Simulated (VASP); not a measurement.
# MoPt (P-6m2) in VASP: a series of runs

One crystal, MoPt, is run at these levels: PBE; tasks: single point.

Everything below comes from runs of VASP 6.6.1. Logs are shortened: lines on timing, memory, paths and dates and some standing lists are left out, and cuts for length are marked.

**1. The crystal as given**

Symmetry: P-6m2, No. 187, hexagonal system. Conventional cell: a = 2.821 Å, b = 2.821 Å, c = 4.527 Å, α = 90.00°, β = 90.00°, γ = 120.00°. Mo (site symmetry -6m2) is surrounded by 6 Pt at 2.79 Å and 6 Mo at 2.82 Å. Pt (site symmetry -6m2) has 6 Mo at 2.79 Å and 6 Pt at 2.82 Å as nearest neighbours.

The cell comes from a database or a generator and needn't be the stable form of this composition.

**2. Single point, PBE**

Contents of INCAR:

```
SYSTEM = MoPt
ALGO = Fast
EDIFF = 1E-6
ENCUT = 520
GGA = PE
ISIF = 2
ISMEAR = 0
LASPH = .TRUE.
LCHARG = .FALSE.
LREAL = .FALSE.
LWAVE = .FALSE.
NBANDS = 19
NELM = 60
PREC = Accurate
SIGMA = 0.15
```

Contents of KPOINTS:

```
k-points
0
G
  21 21 12
  0 0 0
```

Contents of POSCAR:

```
MoPt
1.0
    2.8214747274      0.0000000000      0.0000000000
   -1.4107373637      2.4434687900      0.0000000000
    0.0000000000      0.0000000000      4.5270880000
Mo Pt
1 1
Direct
    0.6666666667      0.3333333333      0.0000000000
    0.3333333333      0.6666666667      0.5000000000
```

Potentials or basis: VASP PAW PBE potentials, release 64 (Mo_sv, Pt).

Command:

```bash
> cat potpaw_PBE.64/Mo_sv/POTCAR potpaw_PBE.64/Pt/POTCAR > POTCAR
> mpirun -np 1 vasp_std > vasp.out
```

OUTCAR:

```text
SYSTEM = MoPt
   EDIFF = 1E-6
   ENCUT = 520
   GGA = PE
   ISIF = 2
   ISMEAR = 0
   LASPH = .TRUE.
   LREAL = .FALSE.
   NELM = 60
   PREC = Accurate

 ion  position               nearest neighbor table
   1  0.667  0.333  0.000-   2 2.79   2 2.79   2 2.79   2 2.79   2 2.79   2 2.79
   2  0.333  0.667  0.500-   1 2.79   1 2.79   1 2.79   1 2.79   1 2.79   1 2.79

  LATTYP: Found a hexagonal cell.
 ALAT       =     2.8214747274
 C/A-ratio  =     1.6045112707

  Lattice vectors:

 A1 = (   2.8214747274,   0.0000000000,   0.0000000000)
 A2 = (  -1.4107373637,   2.4434687900,   0.0000000000)
 A3 = (   0.0000000000,   0.0000000000,   4.5270880000)

Analysis of symmetry for initial positions (statically):
=====================================================================
 Subroutine PRICEL returns:
 Original cell was already a primitive cell.

 Routine SETGRP: Setting up the symmetry group for a
 hexagonal supercell.

 Subroutine GETGRP returns: Found 12 space group operations
 (whereof 12 operations were pure point group operations)
 out of a pool of 24 trial point group operations.

The static configuration has the point symmetry D_3h.

Analysis of symmetry for dynamics (positions and initial velocities):
=====================================================================
 Subroutine PRICEL returns:
 Original cell was already a primitive cell.

 Routine SETGRP: Setting up the symmetry group for a
 hexagonal supercell.

 Subroutine GETGRP returns: Found 12 space group operations
 (whereof 12 operations were pure point group operations)
 out of a pool of 24 trial point group operations.

The dynamic configuration has the point symmetry D_3h.

 Subroutine INISYM returns: Found 12 space group operations
 (whereof 12 operations are pure point group operations),
 and found     1 'primitive' translations

----------------------------------------------------------------------------------------

                                     Primitive cell

  volume of cell :      31.2106

  direct lattice vectors                    reciprocal lattice vectors
     2.821474727  0.000000000  0.000000000     0.354424582  0.204627128  0.000000000
    -1.410737364  2.443468790  0.000000000     0.000000000  0.409254255  0.000000000
     0.000000000  0.000000000  4.527088000     0.000000000  0.000000000  0.220892547

  length of vectors
     2.821474727  2.821474727  4.527088000     0.409254255  0.409254255  0.220892547

  position of ions in fractional coordinates (direct lattice)
     0.666666667  0.333333333  0.000000000
     0.333333333  0.666666667  0.500000000
[... 78 lines left out ...]
   LREAL  =      F    real-space projection
   EDIFFG = 0.1E-04   stopping-criterion for IOM
   NSW    =      0    number of steps for IOM
   IBRION =     -1    ionic relax: 0-MD 1-quasi-New 2-CG
   NFREE  =      0    steps in history (QN), initial steepest desc. (CG)
   ISIF   =      2    stress and relaxation
   ISYM   =      2    0-nonsym 1-usesym 2-fastsym
   POTIM  = 0.5000    time-step for ionic-motion
   TEBEG  =    0.0;   TEEND  =   0.0 temperature during run
   PSTRESS=    0.0 pullay stress
   NELECT =      24.0000    total number of electrons
   NUPDOWN=      -1.0000    fix difference up-down
   EMIN   =  10.00;   EMAX   =-10.00  energy-range for DOS
   EFERMI =   0.00;   METHOD = LEGACY
   ISMEAR =     0;   SIGMA  =   0.15  broadening in eV -4-tet -1-fermi 0-gaus
   EFERMI_NEDOS =   21; number of points for ismear=-14 and -15
   IALGO  =     68    algorithm
   IMIX   =      4    mixing-type and parameters
     AMIX     =   0.40;   BMIX     =  1.00
     AMIX_MAG =   1.60;   BMIX_MAG =  1.00
  volume/ion in A,a.u.               =      15.61       105.31
  Fermi-wavevector in a.u.,A,eV,Ry     =   1.499839  2.834285 30.606533  2.249517
  Thomas-Fermi vector in A             =   2.611417
   LORBIT       =      0    0 simple, 1 ext, 2 COOP (PROOUT), +10 PAW based schemes
   GGA     = PE    functional components
   LHFCALC =     F    Hartree Fock is set to
   AEXX    =    0.0000 exact exchange contribution
   IVDW    =     0    specifies the selected vdW correction
   LEPSILON=     F    determine dielectric tensor
   LRPA    =     F    only Hartree local field effects (RPA)
 non-spin polarized calculation
 RMM-DIIS sequential band-by-band and
 Gauss-broadening in eV      SIGMA  =   0.15
  energy-cutoff  :      520.00
  volume of cell :       31.21
 maximum number of plane-waves:       860
 NGX is ok and might be reduce to    24
   NGX = 11   NGY = 11   NGZ = 17

 number of electron      24.0000004 magnetization

 Free energy of the ion-electron system (eV)
  ---------------------------------------------------
  ext. energy  EPLUGINS =         0.00000000
  ---------------------------------------------------
  free energy    TOTEN  =       -17.37273582 eV

  energy without entropy =      -17.35486781  energy(sigma->0) =      -17.36380181

 E-fermi :  11.8490     XC(G=0): -13.3495

 val. band max:       11.8482447483   @ k =   0.0952  -0.0000   0.4167
 cond. band min:      11.8526839173   @ k =   0.0476  -0.0000   0.4167
 fundamental gap:      0.0044391690
 Fermi energy:        11.8489554551

 k-point     1 :       0.0000    0.0000    0.0000
  band No.  band energies     occupation
      1     -49.3002      2.00000
      2     -23.4992      2.00000
      3     -22.7580      2.00000
      4     -22.7580      2.00000
      5       2.6242      2.00000
      6       5.5240      2.00000
[... 505 lines left out ...]
      6       6.4949      2.00000
[... 11 lines left out ...]
     18      24.5049      0.00000
     19      26.0983      0.00000

 [... further k-points ...]

------------------------ aborting loop because EDIFF is reached ----------------------------------------

  FORCE on cell =-STRESS in cart. coord.  units (eV):
  Direction    XX          YY          ZZ          XY          YZ          ZX
  --------------------------------------------------------------------------------------
  -------------------------------------------------------------------------------------
  Total       -0.4795619     -0.4795619     -0.0709649      0.0000000     -0.0000000     -0.0000000
  in kB      -24.6180309    -24.6180309     -3.6429418      0.0000000     -0.0000000     -0.0000000
  external PRESSURE =     -17.6263345 kB  Pullay stress =       0.0000000 kB

 VOLUME and BASIS-vectors are now :
 -----------------------------------------------------------------------------
  energy-cutoff  :      520.00
  volume of cell :       31.21
      direct lattice vectors                 reciprocal lattice vectors
     2.821474727  0.000000000  0.000000000     0.354424582  0.204627128  0.000000000
    -1.410737364  2.443468790  0.000000000     0.000000000  0.409254255  0.000000000
     0.000000000  0.000000000  4.527088000     0.000000000  0.000000000  0.220892547

 POSITION                                       TOTAL-FORCE (eV/Angst)
 -----------------------------------------------------------------------------------
      1.41074      0.81449      0.00000         0.000000     -0.000000      0.000000
     -0.00000      1.62898      2.26354        -0.000000      0.000000      0.000000
 -----------------------------------------------------------------------------------
    total drift:                               -0.000000      0.000000      0.000000

  FREE ENERGIE OF THE ION-ELECTRON SYSTEM (eV)
  ---------------------------------------------------
  free  energy   TOTEN  =       -17.3727358241 eV

  energy  without entropy=      -17.3548678051  energy(sigma->0) =      -17.36380181
```

OSZICAR:

```text
N       E                     dE             d eps       ncg     rms          rms(c)
DAV:   1     0.193647577494E+03    0.19365E+03   -0.14506E+04 12768   0.128E+03
DAV:   2    -0.146623895908E+02   -0.20831E+03   -0.20352E+03 14410   0.360E+02
DAV:   3    -0.187323601894E+02   -0.40700E+01   -0.40324E+01 14536   0.505E+01
DAV:   4    -0.187520697020E+02   -0.19710E-01   -0.19706E-01 14133   0.373E+00
DAV:   5    -0.187522635211E+02   -0.19382E-03   -0.19382E-03 14228   0.374E-01    0.169E+01
RMM:   6    -0.180713964493E+02    0.68087E+00   -0.28926E+00 13372   0.112E+01    0.106E+01
RMM:   7    -0.175629182156E+02    0.50848E+00   -0.90246E-01 13048   0.631E+00    0.370E+00
RMM:   8    -0.173799501516E+02    0.18297E+00   -0.24424E-01 13389   0.326E+00    0.157E+00
RMM:   9    -0.173766364727E+02    0.33137E-02   -0.24009E-02 14066   0.118E+00    0.632E-01
RMM:  10    -0.173727057047E+02    0.39308E-02   -0.40353E-03 14178   0.441E-01    0.116E-01
RMM:  11    -0.173727405885E+02   -0.34884E-04   -0.37492E-04 14769   0.140E-01    0.283E-02
RMM:  12    -0.173727344592E+02    0.61292E-05   -0.10689E-04 14554   0.791E-02    0.333E-02
RMM:  13    -0.173727361943E+02   -0.17351E-05   -0.17725E-05 14185   0.301E-02    0.156E-02
RMM:  14    -0.173727358241E+02    0.37024E-06   -0.41450E-06 11964   0.140E-02
   1 F= -.17372736E+02 E0= -.17363802E+02  d E =-.178680E-01
```

It took 3.2 min on 1 thread of Intel Xeon Platinum 8488C (Sapphire Rapids), shared host; peak memory 0.32 GiB.

Results:

```
Free energy            : -17.3727 eV
Pressure               : -1.8 GPa
Band gap on the k mesh : none (metal or under the smearing width)
```

The run has no spin-orbit coupling, so splittings on Pt are missing.

**3. Single point, PBE**

Contents of INCAR:

```
  PREC = Accurate
  ENCUT = 520
  EDIFF = 1E-6
  ISMEAR = 0
  SIGMA = 0.15
  LREAL = False
  LASPH = True
  NELM = 100
  ALGO = Fast
  ISIF = 2
  LWAVE = False
  LCHARG = False
  GGA = PE
  NBANDS = 19
```

Contents of KPOINTS:

```
regular mesh
0
Gamma
  21 21 10
```

POSCAR is that of step 2.

Potentials or basis: VASP PAW PBE potentials, release 64 (Mo_sv, Pt).

Command:

```bash
> cat potpaw_PBE.64/Mo_sv/POTCAR potpaw_PBE.64/Pt/POTCAR > POTCAR
> mpirun -np 1 vasp_std > vasp.out
```

Wall time 98 s (1 thread of Intel Xeon Platinum 8488C (Sapphire Rapids), shared host); peak memory 0.29 GiB.

The run converged. Its results:

| Quantity | Value |
| --- | --- |
| Free energy | -17.3723 eV |
| Pressure | -1.8 GPa |
| Band gap on the k mesh | none (metal or under the smearing width) |

Stress tensor (GPa, compression positive):
```
-2.50  0.00  0.00
 0.00 -2.50  0.00
 0.00  0.00 -0.32
```

Levels at points of the mesh, in eV from the Fermi level:
| k point | band 9 | band 10 | band 11 | band 12 | band 13 | band 14 | band 15 | band 16 |
| --- | --- | --- | --- | --- | --- | --- | --- | --- |
| (0.00, 0.00, 0.00) | -2.44 | -2.38 | -2.38 | -0.66 | -0.66 | 0.31 | 2.10 | 2.10 |
| (0.00, 0.00, 0.50) | -3.90 | -2.65 | -2.65 | -2.05 | 0.09 | 0.09 | 2.02 | 2.02 |
